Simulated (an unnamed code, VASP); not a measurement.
## SnSb (Stistaite): VASP beside the unnamed code

Wanted: the spread between two codes on one cell, functional and k mesh. Of the first pair: The cell is taken from a series of runs on this material, whose earlier steps may have relaxed, scaled, displaced or heated it; both programs get it as it stands.

Program: the unnamed code. Level of theory: plane waves, with VASP 6.6.1 beside it; PBEsol and LDA. Results are calculated unless marked as measured.

## Step 1: The starting structure

Symmetry: Fm-3m, No. 225, cubic system. The conventional cell has a = 6.086 Å, b = 6.086 Å, c = 6.086 Å, α = 90.00°, β = 90.00°, γ = 90.00°. Nearest to Sn lie 6 Sb at 3.04 Å. Nearest to Sb lie 6 Sn at 3.04 Å. Farther neighbours are not listed. That group holds within 0.01 Å; judged at 0.001 Å it is R-3m (No. 166).

Coordinates:

```
Sn Sb
1.0
     2.15129    1.24205    3.51581
    -2.15129    1.24205    3.51581
     0.00000   -2.48410    3.51581
Sn Sb
1 1
Direct
  0.00000 0.00000 0.00000
  0.50000 0.50000 0.50000
```

## Step 2: VASP: relaxation of cell and atoms, PBEsol

The relaxed volume is the usual yardstick between codes: in a stiff, nearly cubic crystal its relative difference is about their pressure difference at one cell divided by the bulk modulus.

Lines of VASP's logs that name or quote its potential files are left out.

INCAR reads:

```
SYSTEM = SnSb
PREC = Accurate
ENCUT = 500
EDIFF = 1E-07
NELM = 120
ISMEAR = 1
SIGMA = 0.2
LREAL = .FALSE.
ALGO = Normal
GGA = PS
NBANDS = 15
LORBIT = 11
LWAVE = .FALSE.
LCHARG = .FALSE.
ISIF = 3
IBRION = 2
NSW = 80
EDIFFG = -0.005
LASPH = .TRUE.
GGA_COMPAT = .FALSE.
NELMIN = 4
KPAR = 2
```

POSCAR reads:

```
SnSb
1.0
    2.1512930000      1.2420500000      3.5158080000
   -2.1512930000      1.2420500000      3.5158080000
    0.0000000000     -2.4840990000      3.5158080000
Sn Sb
1 1
Direct
    0.0000000000      0.0000000000      0.0000000000
    0.4999999329      0.4999999329      0.5000001342
```

KPOINTS reads:

```
Automatic mesh
0
Gamma
12 12 12
0 0 0
```

PAW data sets: Sn_d and Sb (PBE family, release 64).

Run with:

```sh
$ mpirun -np 2 vasp_std
```

Numbers of over 12 decimals in the logs are rounded to 6 here.

Output:

```text
[banner, memory and clock lines left out]
running    2 mpi-ranks, on    1 nodes
 distrk:  each k-point on    1 cores,    2 groups
 distr:  one band on    1 cores,    1 groups

 POSCAR found type information on POSCAR SnSb
 POSCAR found :  2 types and       2 ions
|                                                                             |
|               ----> ADVICE to this user running VASP <----                  |
|                                                                             |
|     You enforced a specific xc type in the INCAR file but a different       |
|     [... a line on the potential file left out ...]
|     I HOPE YOU KNOW WHAT YOU ARE DOING!                                     |
|                                                                             |

 LDA part: xc-table for (Slater+PW92), standard interpolation
 POSCAR, INCAR and KPOINTS ok, starting setup
 FFT: planning ... GRIDC
 FFT: planning ... GRID_SOFT
 FFT: planning ... GRID
 WAVECAR not read
 entering main loop
       N       E                     dE             d eps       ncg     rms          rms(c)
DAV:   1     0.112046001880E+03    0.11205E+03   -0.86390E+03  5726   0.138E+03
DAV:   2    -0.133526599365E+00   -0.11218E+03   -0.10966E+03  6342   0.346E+02
DAV:   3    -0.867462178957E+01   -0.85411E+01   -0.84855E+01  7210   0.868E+01
DAV:   4    -0.888461520304E+01   -0.20999E+00   -0.20996E+00  6541   0.148E+01
DAV:   5    -0.889329409078E+01   -0.86789E-02   -0.86788E-02  8467   0.279E+00    0.269E+00
DAV:   6    -0.886588329419E+01    0.27411E-01   -0.52446E-02  7601   0.303E+00    0.155E+00
DAV:   7    -0.886189894826E+01    0.39843E-02   -0.16151E-02  7553   0.150E+00    0.410E-01
DAV:   8    -0.886140949399E+01    0.48945E-03   -0.18111E-03  7265   0.487E-01    0.599E-02
DAV:   9    -0.886142396775E+01   -0.14474E-04   -0.10790E-04  7343   0.886E-02    0.240E-02
DAV:  10    -0.886142532708E+01   -0.13593E-05   -0.10635E-05  7196   0.416E-02    0.533E-03
DAV:  11    -0.886142582373E+01   -0.49665E-06   -0.66429E-07  7863   0.817E-03    0.294E-03
DAV:  12    -0.886142547369E+01    0.35004E-06   -0.75815E-08  4928   0.406E-03    0.806E-04
DAV:  13    -0.886142554482E+01   -0.71127E-07   -0.20127E-08  4284   0.131E-03
   1 F= -.88614255E+01 E0= -.88611481E+01  d E =-.886143E+01
 curvature:   0.00 expect dE= 0.000E+00 dE for cont linesearch  0.000E+00
 trial: gam= 0.00000 g(F)=  0.649E-44 g(S)=  0.111E-04 ort = 0.000E+00 (trialstep = 0.100E+01)
 search vector abs. value=  0.111E-04
 bond charge predicted
       N       E                     dE             d eps       ncg     rms          rms(c)
DAV:   1    -0.886154770093E+01   -0.12223E-03   -0.26105E-03  7161   0.828E-01    0.597E-02
DAV:   2    -0.886145359858E+01    0.94102E-04   -0.16616E-04  7294   0.222E-01    0.269E-02
DAV:   3    -0.886142923418E+01    0.24364E-04   -0.64723E-05  7303   0.128E-01    0.392E-03
DAV:   4    -0.886142795872E+01    0.12755E-05   -0.25613E-06  6503   0.169E-02    0.189E-03
DAV:   5    -0.886142727072E+01    0.68800E-06   -0.15364E-07  5470   0.459E-03    0.588E-04
DAV:   6    -0.886142717303E+01    0.97692E-07   -0.52603E-08  3864   0.353E-03
   2 F= -.88614272E+01 E0= -.88611494E+01  d E =-.162821E-05
 trial-energy change:   -0.000002  1 .order   -0.000003   -0.000011    0.000005
 step:   0.5580(harm=  0.6898)  dis= 0.00000  next Energy=    -8.861428 (dE=-0.286E-05)
 reached required accuracy - stopping structural energy minimisation
```

Hardware: 2 MPI ranks of Intel Xeon at 2.60GHz (Ice Lake), shared host.

From OUTCAR (step 2):

```text
ion  position               nearest neighbor table
   1  0.000  0.000  0.000-   2 3.04   2 3.04   2 3.04   2 3.04   2 3.04   2 3.04
   2  0.500  0.500  0.500-   1 3.04   1 3.04   1 3.04   1 3.04   1 3.04   1 3.04

  LATTYP: Found a trigonal (rhomboedric) cell.
 ALAT       =     4.3048409572
 COS(alpha) =     0.5005236111

 Subroutine GETGRP returns: Found 12 space group operations
 (whereof 12 operations were pure point group operations)

The static configuration has the point symmetry D_3d.

 Found    189 irreducible k-points:

   k-points           NKPTS =    189   k-points in BZ     NKDIM =    189   number of bands    NBANDS=     15

   dimension x,y,z NGX =    32 NGY =   32 NGZ =   32
   dimension x,y,z NGXF=    64 NGYF=   64 NGZF=   64

   ENCUT  =  500.0 eV  36.75 Ry    6.06 a.u.   7.85  7.85  7.85*2*pi/ulx,y,z

   NELECT =      19.0000    total number of electrons

 k-points in reciprocal lattice and weights: Automatic mesh
   0.00000000  0.00000000  0.00000000       0.001
   0.08333333  0.00000000  0.00000000       0.003
   0.16666667 -0.00000000  0.00000000       0.003
   0.25000000 -0.00000000  0.00000000       0.003
   0.33333333  0.00000000  0.00000000       0.003
   0.41666667 -0.00000000  0.00000000       0.003
   0.50000000 -0.00000000  0.00000000       0.002
   0.08333333  0.08333333 -0.00000000       0.003
   0.16666667  0.08333333 -0.00000000       0.007
[...]
-0.41666667  0.50000000  0.41666667       0.003
   0.50000000  0.50000000  0.50000000       0.001

 average (electrostatic) potential at core
       1 -99.3731       2 -84.8918

 E-fermi :   7.4239

 k-point     1 :       0.0000    0.0000    0.0000
  band No.  band energies     occupation
    ...
      6      -4.4837      2.00000
      7       5.1185      2.00000
      8       6.5977      2.00000
      9       6.6055      2.00000
     10       6.6055      2.00000
     11      12.0208      0.00000
     12      12.0208      0.00000
     13      12.0232      0.00000
     14      12.7787      0.00000
     15      12.7874      0.00000

 k-point     2 :       0.0833    0.0000    0.0000
  band No.  band energies     occupation
    ...
      6      -4.4035      2.00000
      7       4.4183      2.00000
      8       6.6084      2.00000
      9       6.6152      2.00000
     10       7.1264      2.05640
     11      11.5991      0.00000
     12      11.6005      0.00000
     13      11.7001      0.00000
     14      12.6417      0.00000
     15      12.9406      0.00000

 k-point     3 :       0.1667   -0.0000    0.0000
  band No.  band energies     occupation
    ...
      5     -13.9388      2.00000
      6      -4.1643      2.00000
      7       3.2230      2.00000
      8       6.6473      2.00000
      9       6.6535      2.00000
     10       7.7765     -0.03177
     11      10.7648     -0.00000
     12      10.7653     -0.00000
     13      11.0441     -0.00000
     14      12.6979      0.00000
    ...

  Total       -0.0046684     -0.0046684     -0.0094865      0.0000000     -0.0000000      0.0000000
  in kB       -0.1325810     -0.1325810     -0.2694166      0.0000000     -0.0000000      0.0000000
  external PRESSURE =      -0.1781929 kB  Pullay stress =       0.0000000 kB

  energy-cutoff  :      500.00
  volume of cell :       56.41
      direct lattice vectors                 reciprocal lattice vectors
     2.152024655  1.242472421  3.516489470     0.232339346  0.134141176  0.094791493
    -2.152024655  1.242472421  3.516489470    -0.232339346  0.134141176  0.094791493
     0.000000000 -2.484943842  3.516489470     0.000000000 -0.268282351  0.094791532

 POSITION                                       TOTAL-FORCE (eV/Angst)
 -----------------------------------------------------------------------------------
      2.15202     -1.24247      7.03298         0.000000      0.000000      0.000000
      0.00000      0.00000      5.27473         0.000000     -0.000000     -0.000000
 -----------------------------------------------------------------------------------
    total drift:                                0.000000      0.000051     -0.000000

  FREE ENERGIE OF THE ION-ELECTRON SYSTEM (eV)
  ---------------------------------------------------
  free  energy   TOTEN  =        -8.8614271730 eV

  energy  without entropy=       -8.8605937269  energy(sigma->0) =       -8.86114936

 reached required accuracy - stopping structural energy minimisation

 total charge
# of ion       s       p       d       tot
------------------------------------------
    1        1.232   0.976   9.992  12.199
    2        1.186   1.208   0.032   2.425
--------------------------------------------------
tot          2.417   2.184  10.024  14.625

[... 3 further parts left out ...]
```

CONTCAR:

```
SnSb
   1.00000000000000
     2.1520246547477022    1.2424724213190299    3.5164894701056548
    -2.1520246547477022    1.2424724213190299    3.5164894701056548
     0.0000000000000000   -2.4849438421041294    3.5164894700371794
  Sn              Sb
     1     1
Direct
     1.0000000000000000    0.0000000000000000    1.0000000000000000
     0.4999999329000033    0.4999999329000033    0.5000001342000004
```

The run keeps the 12 symmetry operations of its start, so it cannot find a distortion of lower symmetry.

## Step 3: unnamed code: relaxation of cell and atoms, PBEsol

The unnamed code runs on its PAW soft_1 files.

The same cell, functional, mesh and smearing now go to the unnamed code, which takes its cutoff from its data sets.

input.yaml reads:

```yaml
crystal:
  lattice:
    - [2.151293004, 1.242049595, 3.5158078423]
    - [-2.151293004, 1.242049595, 3.5158078423]
    - [0.0, -2.4840991899, 3.5158078423]
  atoms:
    - { symbol: Sn, position: [0.0, 0.0, 0.0] }
    - { symbol: Sb, position: [0.5, 0.5, 0.5] }
kpoints:
  mp_grid: { grid: [12, 12, 12] }
hamiltonian:
  xc: pbesol
  pseudopotentials: { kind: paw, paw: { folder: soft_1 }, xc_functional: pbe }
scf:
  occupations: { method: methfessel_paxton, width: 0.2 }
output:
  forces: true
  stress: true
  eigenvalues: true
relax:
  adjacent_minimum: "off"
  f_tol: 0.001
  max_steps: 60
  cell: { stress_tol: 0.01 }
```

Run with:

```sh
$ dft run input.yaml --threads 4 --pin off --max-ram 16384MiB --backend cpu --events-out ev --progress --plain --runs-dir out
```

Output:

```text
Engine: dft, aarch64-unknown-linux-gnu
Pseudopotentials: kind: paw
Pseudopotential: Sn, paw, valence charge 14, recommended cutoff 420 eV (normal), soft_1/Sn.paw
Pseudopotential: Sb, paw, valence charge 15, recommended cutoff 420 eV (normal), soft_1/Sb.paw
Functional definition: PBEsol
  exchange = pbesol_x
  correlation = pbesol_c
Crystal: 2 atoms, lattice volume = 56.366 Å³
Basis set: ecut = 420 eV, 1067 PW (Γ), exchange–correlation on 60×60×60 points (8 copies of the dense FFT grid, shifted against one another)
Bands: 19, of which v1, the nominal top of the filled ones, is band 15 counted from 1 (14 counted from 0)
Symmetry: 12 space group operations
Space group: R-3m (ITA 166), of the structure as read, at distance tolerance 3.8e-5 Å
k-points: 189 of 1728
Non-local potential: Sn, projectors of the file, l = 0: 2, l = 1: 2, l = 2: 2, l = 3: 1
Non-local potential: Sb, projectors of the file, l = 0: 2, l = 1: 2, l = 2: 2, l = 3: 1
PAW form: soft (Blöchl's): semilocal exchange-correlation on the pseudo side does not see the compensation charge
PAW frozen core: Sn, regenerated for the run's functional, and the local potential with it (the file was generated under x = pbe(κ = 0.804, μ = 0.219515), c = pbe(β = 0.066725))
PAW frozen core: Sb, regenerated for the run's functional, and the local potential with it (the file was generated under x = pbe(κ = 0.804, μ = 0.219515), c = pbe(β = 0.066725))
PAW one-centre angular grid: Sn, 590 points (default); XC on 64 Gauss nodes
PAW one-centre angular grid: Sb, 590 points (default); XC on 64 Gauss nodes
Initial density: superposition of atomic densities (chi_scale 0.1, normalization cell, long waves kept (reshape's long-wave potential 0.00 eV rms))
Initial wavefunctions: pseudopotential atomic-orbital guess
Functional: x = pbesol(κ = 0.804, μ = 0.123457), c = pbesol(β = 0.046)
SCF iter   1: F=—  HF=-12358.066699 eV  |F-HF|=—  |Δ(HF+E_count)|=         —  Δρ=1.36e-2  dr2=8.49e-2  ethr=3.10e-3  ⟨swp⟩=5.8  Hψ=18426  notcnv=0
preconditioner: auto → Kerker (q_TF=auto, 2.442 Å⁻¹)  [metal: Δε(μ)=0.041 eV  Ē_g=17.521 eV  σ=0.200 eV  W_gap=0.17  n_scr=14 (ndim 8)  ℏωp=21.6 eV  f_vac=0.000  D(μ)=1.01/eV (n_scr^D=8)]
SCF iter   2: F=—  HF=-12358.058015 eV  |F-HF|=—  |Δ(HF+E_count)|=   8.68e-3  S|Δr|=    0.00e0  Δρ=8.83e-3  dr2=3.51e-2  ethr=2.93e-4  ⟨swp⟩=1.0  Hψ=5112  notcnv=0
SCF iter   3: F=—  HF=-12358.057397 eV  |F-HF|=—  |Δ(HF+E_count)|=   6.17e-4  S|Δr|=    0.00e0  Δρ=1.41e-3  dr2=1.19e-3  ethr=1.21e-4  ⟨swp⟩=2.0  Hψ=6326  notcnv=0
SCF iter   4: F=—  HF=-12358.057579 eV  |F-HF|=—  |Δ(HF+E_count)|=   1.82e-4  S|Δr|=    0.00e0  Δρ=4.17e-4  dr2=1.03e-4  ethr=4.10e-6  ⟨swp⟩=2.7  Hψ=5522  notcnv=0
SCF iter   5: F=—  HF=-12358.057605 eV  |F-HF|=—  |Δ(HF+E_count)|=   2.59e-5  S|Δr|=    0.00e0  Δρ=2.09e-4  dr2=3.41e-5  ethr=3.56e-7  ⟨swp⟩=2.4  Hψ=5904  notcnv=0
SCF iter   6: F=—  HF=-12358.057594 eV  |F-HF|=—  |Δ(HF+E_count)|=   1.04e-5  S|Δr|=    0.00e0  Δρ=6.55e-5  dr2=2.52e-6  ethr=1.18e-7  ⟨swp⟩=2.0  Hψ=5376  notcnv=0
SCF iter   7: F=-12358.057593 eV  HF=-12358.057593 eV  |F-HF|=6.40e-8  |Δ(HF+E_count)|=   9.95e-7  S|Δr|=    0.00e0  Δρ=1.11e-5  dr2=5.10e-8  ethr=3.45e-10  ⟨swp⟩=4.5  Hψ=19436  notcnv=0
SCF 1 converged in 7 iterations: F = -12358.057593 eV  dr2 = 5.10e-8
  greatest PAW one-centre occupation: 0.996 electrons in one spin orbital (limit 2), on the Sb atom at site 1 (counted from 0), in its partial waves of l = 2
relax step   1: F+E_penalty+E_count = -12358.05759319 eV  Δ(F+E_penalty+E_count) = +0.000e0 eV  max|allowed force component| = 1.788e-29 eV/Å  Δτ_max = 0.0000 Å  P = -0.007 GPa  Ω = 56.366 Å³  (7 SCF iters, dr2 threshold 1.00e-7 eV, accepted)
[...]
relax step   2: F+E_penalty+E_count = -12358.05759527 eV  Δ(F+E_penalty+E_count) = -2.080e-6 eV  max|allowed force component| = 8.415e-30 eV/Å  Δτ_max = 0.0000 Å  P = +0.004 GPa  Ω = 56.355 Å³  energy of the carried Pulay correction = +7.932e-7 eV  (4 SCF iters, dr2 threshold 8.51e-10 eV, accepted)
[...]
relax step   3: F+E_penalty+E_count = -12358.05759452 eV  Δ(F+E_penalty+E_count) = +7.438e-7 eV  max|allowed force component| = 6.311e-30 eV/Å  Δτ_max = 0.0000 Å  P = +0.004 GPa  Ω = 56.355 Å³  stress off target by 7.57e-3 GPa  SCF on the basis re-selected at this cell (its energy is not comparable with the rows above)  (8 SCF iters)
basis re-selected at this cell: Δ(F+E_penalty+E_count) = +7.438e-7 eV, ΔP = -0.000 GPa vs the last step (what re-selecting the basis moved, of the pressure what is left beyond the Pulay correction that the steps carried, after the strain that the cell walked since its last selection, with what the two solves' SCF thresholds leave and, on support functions, any second-order correction that the steps lacked; it is no m [...]
SCF converged after 8 iterations
Stability not checked: this state was not tested for a lower state beside it, because cold or Methfessel-Paxton smearing, or corrected tetrahedra, fill the levels in a way that the test cannot read (fill_not_monotonic; see scf.lower_state_search)
Free energy (F): -12358.057595 eV
Harris-Foulkes:  -12358.057595 eV  (|F-HF|=3.64e-12)
Internal energy: -12358.056863 eV  (E = F + TS)
E sigma→0 (E₀):  -12358.057412 eV
Entropy (-TS):   -0.000731 eV (-0.366 meV/atom)
Fermi energy:    10.414503 eV
--- Per-component energies (eV) ---
  E_band       = -243.464211
  E_kinetic    = 331.568584
  E_local      = -2573.008366  (includes V_loc(G=0)·N_el)
  E_nonlocal   = 538.727544
  E_hartree    = 1156.272233
  E_xc         = -223.096386
  E_vxc        = -171.471898  (∫ρ·V_xc dr)
  E_paw        = -8764.199493  (= ΣΔE_a)
  E_vpaw       = -681.824976  (= ΣTr[D̂ρ^β])
  E_aug_tail   = 0.000423  (compensation charges beyond the density's cutoff)
  E_ewald      = -2824.938096
  E_core_change = 0.616695  (= ΣΔE_core)
  E_smearing   = -0.000731  (= −TS)
  E_closure    = -0.000000  (closes the sum)
  Σ components = -12358.057595   (vs F -12358.057595, Δ=0.00e0)
--- Forces (eV/Å), atoms counted from 1 ---
  atom   1  Sn    -0.00000000     0.00000000     0.00000000
  atom   2  Sb    -0.00000000     0.00000000     0.00000000
  max |Σ_I F_I| component: 5.47e-29 eV/Å
--- Stress (GPa, compression-positive) ---
        0.007571      -0.000000      -0.000000
       -0.000000       0.007571      -0.000000
       -0.000000      -0.000000      -0.001854
  P = ⅓ Tr σ = 0.0044 GPa (0.044 kbar)
--- Band table (eV; the first three rows and the last of 189) ---
  k-point 0: bands = [... 11 lower, 8.1006, 9.5886, 9.5937, 9.5937, 15.0155, 15.0155, 15.0171, 15.8053]
  k-point 1: bands = [... 11 lower, 7.4019, 9.5991, 9.6034, 10.1139, 14.5961, 14.5970, 14.6952, 15.6560]
  k-point 2: bands = [... 11 lower, 6.2077, 9.6378, 9.6419, 10.7644, 13.7619, 13.7622, 14.0388, 15.7061]
  k-point 188: bands = [... 11 lower, 2.2049, 10.2202, 10.2202, 11.2861, 11.2861, 11.6428, 12.0427, 19.8351]
--- Relaxed structure (2 steps of the walk, 2 accepted, 1 SCFs on fresh bases) ---
  F+E_penalty+E_count = -12358.05759452 eV   max|allowed force component| = 6.311e-30 eV/Å   (the final SCF, on the basis selected at the relaxed cell)
  cell:  # Å, volume = 56.3553 Å³
    - [2.151427, 1.242127, 3.514723]
    - [-2.151427, 1.242127, 3.514723]
    - [0, -2.484254, 3.514723]
  atoms:
    - { symbol: Sn, position: [0.0, 0.0, 0.0] }
    - { symbol: Sb, position: [0.5, 0.5, 0.500000] }
```

Elapsed: 8 s, on 4 threads of Arm Neoverse V2, shared host; peak memory 0.49 GiB.

Reading the cycles: dr2 is the Hartree energy of the density residual (eV), the measure of convergence; HF is the Harris–Foulkes estimate of the energy, which meets the free energy F at convergence.

## Step 4: Comparison

Known differences besides the potentials themselves: the data sets hold 29 valence electrons in the unnamed code (on its PAW soft_1 files) and 19 in VASP; the cutoff is 420 eV in the unnamed code and 500 eV in VASP; the unnamed code makes its cores anew for this functional, VASP keeps those of its PBE data sets; the unnamed code adds a Pulay correction to the stress that steers its cell, VASP none. Total energies have different zeros and are not compared.

Both answers:

```
                                         quantity  unnamed  VASP  difference
                                      volume (Å³)   56.36  56.41     -0.11 %
edge a after relaxation, in the typed setting (Å)   4.304  4.306     -0.04 %
```

(Part 1 of 2 ends here.)

[Lines on the potential files, build, host, timing and source positions are cut from VASP's logs without a mark.]

[Logs are printed without paths, hosts, clocks, repeated set-up lines and the standing remarks that a program may print on its own settings, such as how far it seeks lower states.]

[Hosts, paths, dates, database ids (printed as entryN), source tags and the programs' standing remarks are cut or masked in the printed files.]

[VASP runs that did not converge can be left out without a line of their own.]
